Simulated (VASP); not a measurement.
# Hg4Pt (Im-3m) in VASP: single point with r2SCAN

Aim: the single point of Hg4Pt with r2SCAN.

All numbers are computed with VASP 6.6.1; they aren't measurements. Logs are shortened: lines on timing, memory, paths and dates and some standing lists are left out, and cuts for length are marked.

### 1 The cell of the first run

The structure is cubic, space group Im-3m (No. 229). Conventional cell: a = 6.200 Å, b = 6.200 Å, c = 6.200 Å, α = 90.00°, β = 90.00°, γ = 90.00°. Within 3.5 Å of Hg (site symmetry -3m) lie 2 Pt at 2.68 Å and 6 Hg at 3.10 Å. Pt (site symmetry m-3m) has 8 Hg at 2.68 Å within 3.5 Å.

### 2 Single point, r2SCAN

POSCAR

```
Hg4Pt
1.0
   -3.1000500000      3.1000500000      3.1000500000
    3.1000500000     -3.1000500000      3.1000500000
    3.1000500000      3.1000500000     -3.1000500000
Hg Pt
4 1
Direct
    0.5000000000      0.5000000000      0.5000000000
    0.0000000000      0.0000000000      0.5000000000
    0.0000000000      0.5000000000      0.0000000000
    0.5000000000      0.0000000000      0.0000000000
    0.0000000000      0.0000000000      0.0000000000
```

INCAR.step1

```
ALGO = Normal
EDIFF = 1E-5
ENCUT = 550
GGA = PE
GGA_COMPAT = F
ISMEAR = -1
LASPH = T
LCHARG = F
LREAL = F
LWAVE = T
NBANDS = 37
NELM = 120
PREC = Accurate
SIGMA = 0.1
```

INCAR.step2

```
ALGO = Normal
EDIFF = 1E-6
ENCUT = 550
GGA_COMPAT = F
ISIF = 2
ISMEAR = -1
ISTART = 1
LASPH = T
LCHARG = F
LMIXTAU = T
LREAL = F
LWAVE = F
METAGGA = R2SCAN
NBANDS = 37
NELM = 120
PREC = Accurate
SIGMA = 0.1
```

KPOINTS

```
k-points
0
Gamma
  6 6 6
```

Potentials or basis: VASP PAW PBE potentials, release 64 (Hg, Pt).

The run is started by

```sh
$ cat potpaw_PBE.64/Hg/POTCAR potpaw_PBE.64/Pt/POTCAR > POTCAR
$ cp INCAR.step1 INCAR
$ mpirun -np 1 vasp_std > vasp.out
$ cp INCAR.step2 INCAR
$ mpirun -np 1 vasp_std > vasp.out
```

OUTCAR:

```text
EDIFF = 1E-6
   ENCUT = 550
   ISIF = 2
   ISMEAR = -1
   ISTART = 1
   LASPH = T
   LREAL = F
   METAGGA = R2SCAN
   NELM = 120
   PREC = Accurate

 ion  position               nearest neighbor table
   1  0.500  0.500  0.500-   5 2.68   5 2.68   4 3.10   2 3.10   4 3.10   3 3.10   2 3.10   3 3.10

   2  0.000  0.000  0.500-   5 2.68   5 2.68   4 3.10   1 3.10   3 3.10   3 3.10   4 3.10   1 3.10

   3  0.000  0.500  0.000-   5 2.68   5 2.68   4 3.10   1 3.10   2 3.10   2 3.10   1 3.10   4 3.10

   4  0.500  0.000  0.000-   5 2.68   5 2.68   3 3.10   1 3.10   1 3.10   2 3.10   2 3.10   3 3.10

   5  0.000  0.000  0.000-   1 2.68   2 2.68   3 2.68   4 2.68   2 2.68   3 2.68   4 2.68   1 2.68

  LATTYP: Found a body centered cubic cell.
 ALAT       =     6.2001000000

  Lattice vectors:

 A1 = (  -3.1000500000,   3.1000500000,   3.1000500000)
 A2 = (   3.1000500000,  -3.1000500000,   3.1000500000)
 A3 = (   3.1000500000,   3.1000500000,  -3.1000500000)

Analysis of symmetry for initial positions (statically):
=====================================================================
 Subroutine PRICEL returns:
 Original cell was already a primitive cell.

 Routine SETGRP: Setting up the symmetry group for a
 body centered cubic supercell.

 Subroutine GETGRP returns: Found 48 space group operations
 (whereof 48 operations were pure point group operations)
 out of a pool of 48 trial point group operations.

The static configuration has the point symmetry O_h .

Analysis of symmetry for dynamics (positions and initial velocities):
=====================================================================
 Subroutine PRICEL returns:
 Original cell was already a primitive cell.

 Routine SETGRP: Setting up the symmetry group for a
 body centered cubic supercell.

 Subroutine GETGRP returns: Found 48 space group operations
 (whereof 48 operations were pure point group operations)
 out of a pool of 48 trial point group operations.

The dynamic configuration has the point symmetry O_h .

 Subroutine INISYM returns: Found 48 space group operations
 (whereof 48 operations are pure point group operations),
 and found     1 'primitive' translations

----------------------------------------------------------------------------------------

[... 86 lines left out ...]
   LASPH  =      T    aspherical Exc in radial PAW
   ENCUT  =  550.0 eV  40.42 Ry    6.36 a.u.  10.27 10.27 10.27*2*pi/ulx,y,z
   NELM   =    120;   NELMIN=  2; NELMDL=  0     # of ELM steps
   EDIFF  = 0.1E-05   stopping-criterion for ELM
   LREAL  =      F    real-space projection
   EDIFFG = 0.1E-04   stopping-criterion for IOM
   NSW    =      0    number of steps for IOM
   IBRION =     -1    ionic relax: 0-MD 1-quasi-New 2-CG
   NFREE  =      0    steps in history (QN), initial steepest desc. (CG)
   ISIF   =      2    stress and relaxation
   ISYM   =      2    0-nonsym 1-usesym 2-fastsym
   POTIM  = 0.5000    time-step for ionic-motion
   TEBEG  =    0.0;   TEEND  =   0.0 temperature during run
   PSTRESS=    0.0 pullay stress
   NELECT =      58.0000    total number of electrons
   NUPDOWN=      -1.0000    fix difference up-down
   EMIN   =  10.00;   EMAX   =-10.00  energy-range for DOS
   EFERMI =   0.00;   METHOD = LEGACY
   ISMEAR =    -1;   SIGMA  =   0.10  broadening in eV -4-tet -1-fermi 0-gaus
   EFERMI_NEDOS =   21; number of points for ismear=-14 and -15
   IALGO  =     38    algorithm
   IMIX   =      4    mixing-type and parameters
     AMIX     =   0.40;   BMIX     =  1.00
     AMIX_MAG =   1.60;   BMIX_MAG =  1.00
  volume/ion in A,a.u.               =      23.83       160.84
  Fermi-wavevector in a.u.,A,eV,Ry     =   1.287742  2.433479 22.562255  1.658279
  Thomas-Fermi vector in A             =   2.419738
   LORBIT       =      0    0 simple, 1 ext, 2 COOP (PROOUT), +10 PAW based schemes
   METAGGA = R2SCAN    functional components
   LHFCALC =     F    Hartree Fock is set to
   AEXX    =    0.0000 exact exchange contribution
   IVDW    =     0    specifies the selected vdW correction
   LEPSILON=     F    determine dielectric tensor
   LRPA    =     F    only Hartree local field effects (RPA)
 non-spin polarized calculation
  energy-cutoff  :      550.00
  volume of cell :      119.17
 maximum number of plane-waves:      3518
 NGX is ok and might be reduce to    42
   NGX = 21   NGY = 21   NGZ = 21

 number of electron      58.0000015 magnetization

 Free energy of the ion-electron system (eV)
  ---------------------------------------------------
  ext. energy  EPLUGINS =         0.00000000
  ---------------------------------------------------
  free energy    TOTEN  =      -249.52138862 eV

  energy without entropy =     -249.49042820  energy(sigma->0) =     -249.50590841

 E-fermi :   3.4744     XC(G=0): -11.2941

 val. band max:        3.3349999084   @ k =   0.0000   0.0000   0.0000
 cond. band min:       3.5077620285   @ k =   0.1667   0.0000   0.0000
 fundamental gap:      0.1727621201
 Fermi energy:         3.4743787142

 k-point     1 :       0.0000    0.0000    0.0000
  band No.  band energies     occupation
      1      -6.6912      2.00000
      2      -5.4726      2.00000
      3      -5.4726      2.00000
      4      -5.3486      2.00000
      5      -5.3486      2.00000
      6      -5.3486      2.00000
[... 629 lines left out ...]
     36      11.2915      0.00000
     37      13.0627      0.00000

------------------------ aborting loop because EDIFF is reached ----------------------------------------

  FORCE on cell =-STRESS in cart. coord.  units (eV):
  Direction    XX          YY          ZZ          XY          YZ          ZX
  --------------------------------------------------------------------------------------
  -------------------------------------------------------------------------------------
  Total        3.1515952      3.1515952      3.1515952     -0.0000000      0.0000000     -0.0000000
  in kB       42.3716061     42.3716061     42.3716061     -0.0000000      0.0000000     -0.0000000
  external PRESSURE =      42.3716061 kB  Pullay stress =       0.0000000 kB

 VOLUME and BASIS-vectors are now :
 -----------------------------------------------------------------------------
  energy-cutoff  :      550.00
  volume of cell :      119.17
      direct lattice vectors                 reciprocal lattice vectors
    -3.100050000  3.100050000  3.100050000     0.000000000  0.161287721  0.161287721
     3.100050000 -3.100050000  3.100050000     0.161287721  0.000000000  0.161287721
     3.100050000  3.100050000 -3.100050000     0.161287721  0.161287721  0.000000000

 POSITION                                       TOTAL-FORCE (eV/Angst)
 -----------------------------------------------------------------------------------
      1.55002      1.55002      1.55002        -0.000000      0.000000     -0.000000
      1.55002      1.55002     -1.55002         0.000000      0.000000      0.000000
      1.55002     -1.55002      1.55002         0.000000     -0.000000     -0.000000
     -1.55002      1.55002      1.55002        -0.000000      0.000000      0.000000
      0.00000      0.00000      0.00000         0.000000     -0.000000     -0.000000
 -----------------------------------------------------------------------------------
    total drift:                               -0.000000     -0.000000      0.000000

  FREE ENERGIE OF THE ION-ELECTRON SYSTEM (eV)
  ---------------------------------------------------
  free  energy   TOTEN  =      -249.5213886161 eV

  energy  without entropy=     -249.4904281996  energy(sigma->0) =     -249.50590841
```

OUTCAR.step1:

```text
EDIFF = 1E-5
   ENCUT = 550
   GGA = PE
   ISMEAR = -1
   LASPH = T
[... 864 lines left out ...]
      1.55002      1.55002     -1.55002         0.000000     -0.000000      0.000000
      1.55002     -1.55002      1.55002        -0.000000      0.000000      0.000000
     -1.55002      1.55002      1.55002         0.000000      0.000000     -0.000000
      0.00000      0.00000      0.00000         0.000000     -0.000000      0.000000
 -----------------------------------------------------------------------------------
    total drift:                               -0.000000     -0.000000      0.000000

  FREE ENERGIE OF THE ION-ELECTRON SYSTEM (eV)
  ---------------------------------------------------
  free  energy   TOTEN  =        -7.1170574441 eV

  energy  without entropy=       -7.0852273483  energy(sigma->0) =       -7.10114240
```

It took 4 min on 1 thread of Intel Xeon Platinum 8259CL at 2.50GHz (Skylake/Cascade Lake), shared host; peak memory 0.31 GiB.

Results:

```yaml
Free_energy: -249.5214 eV
Pressure: 4.2 GPa
Band_gap_on_the_k_mesh: zero (bands 29 and 30 overlap by 0.65 eV)
```

Caveat: the cell stands under pressure; the PAW data sets were made with another functional, which shifts forces and pressure a little; spin-orbit coupling is left out, which moves the levels of the heavy elements.

The gap in the log of VASP goes by the Fermi energy; the results here count the filled bands.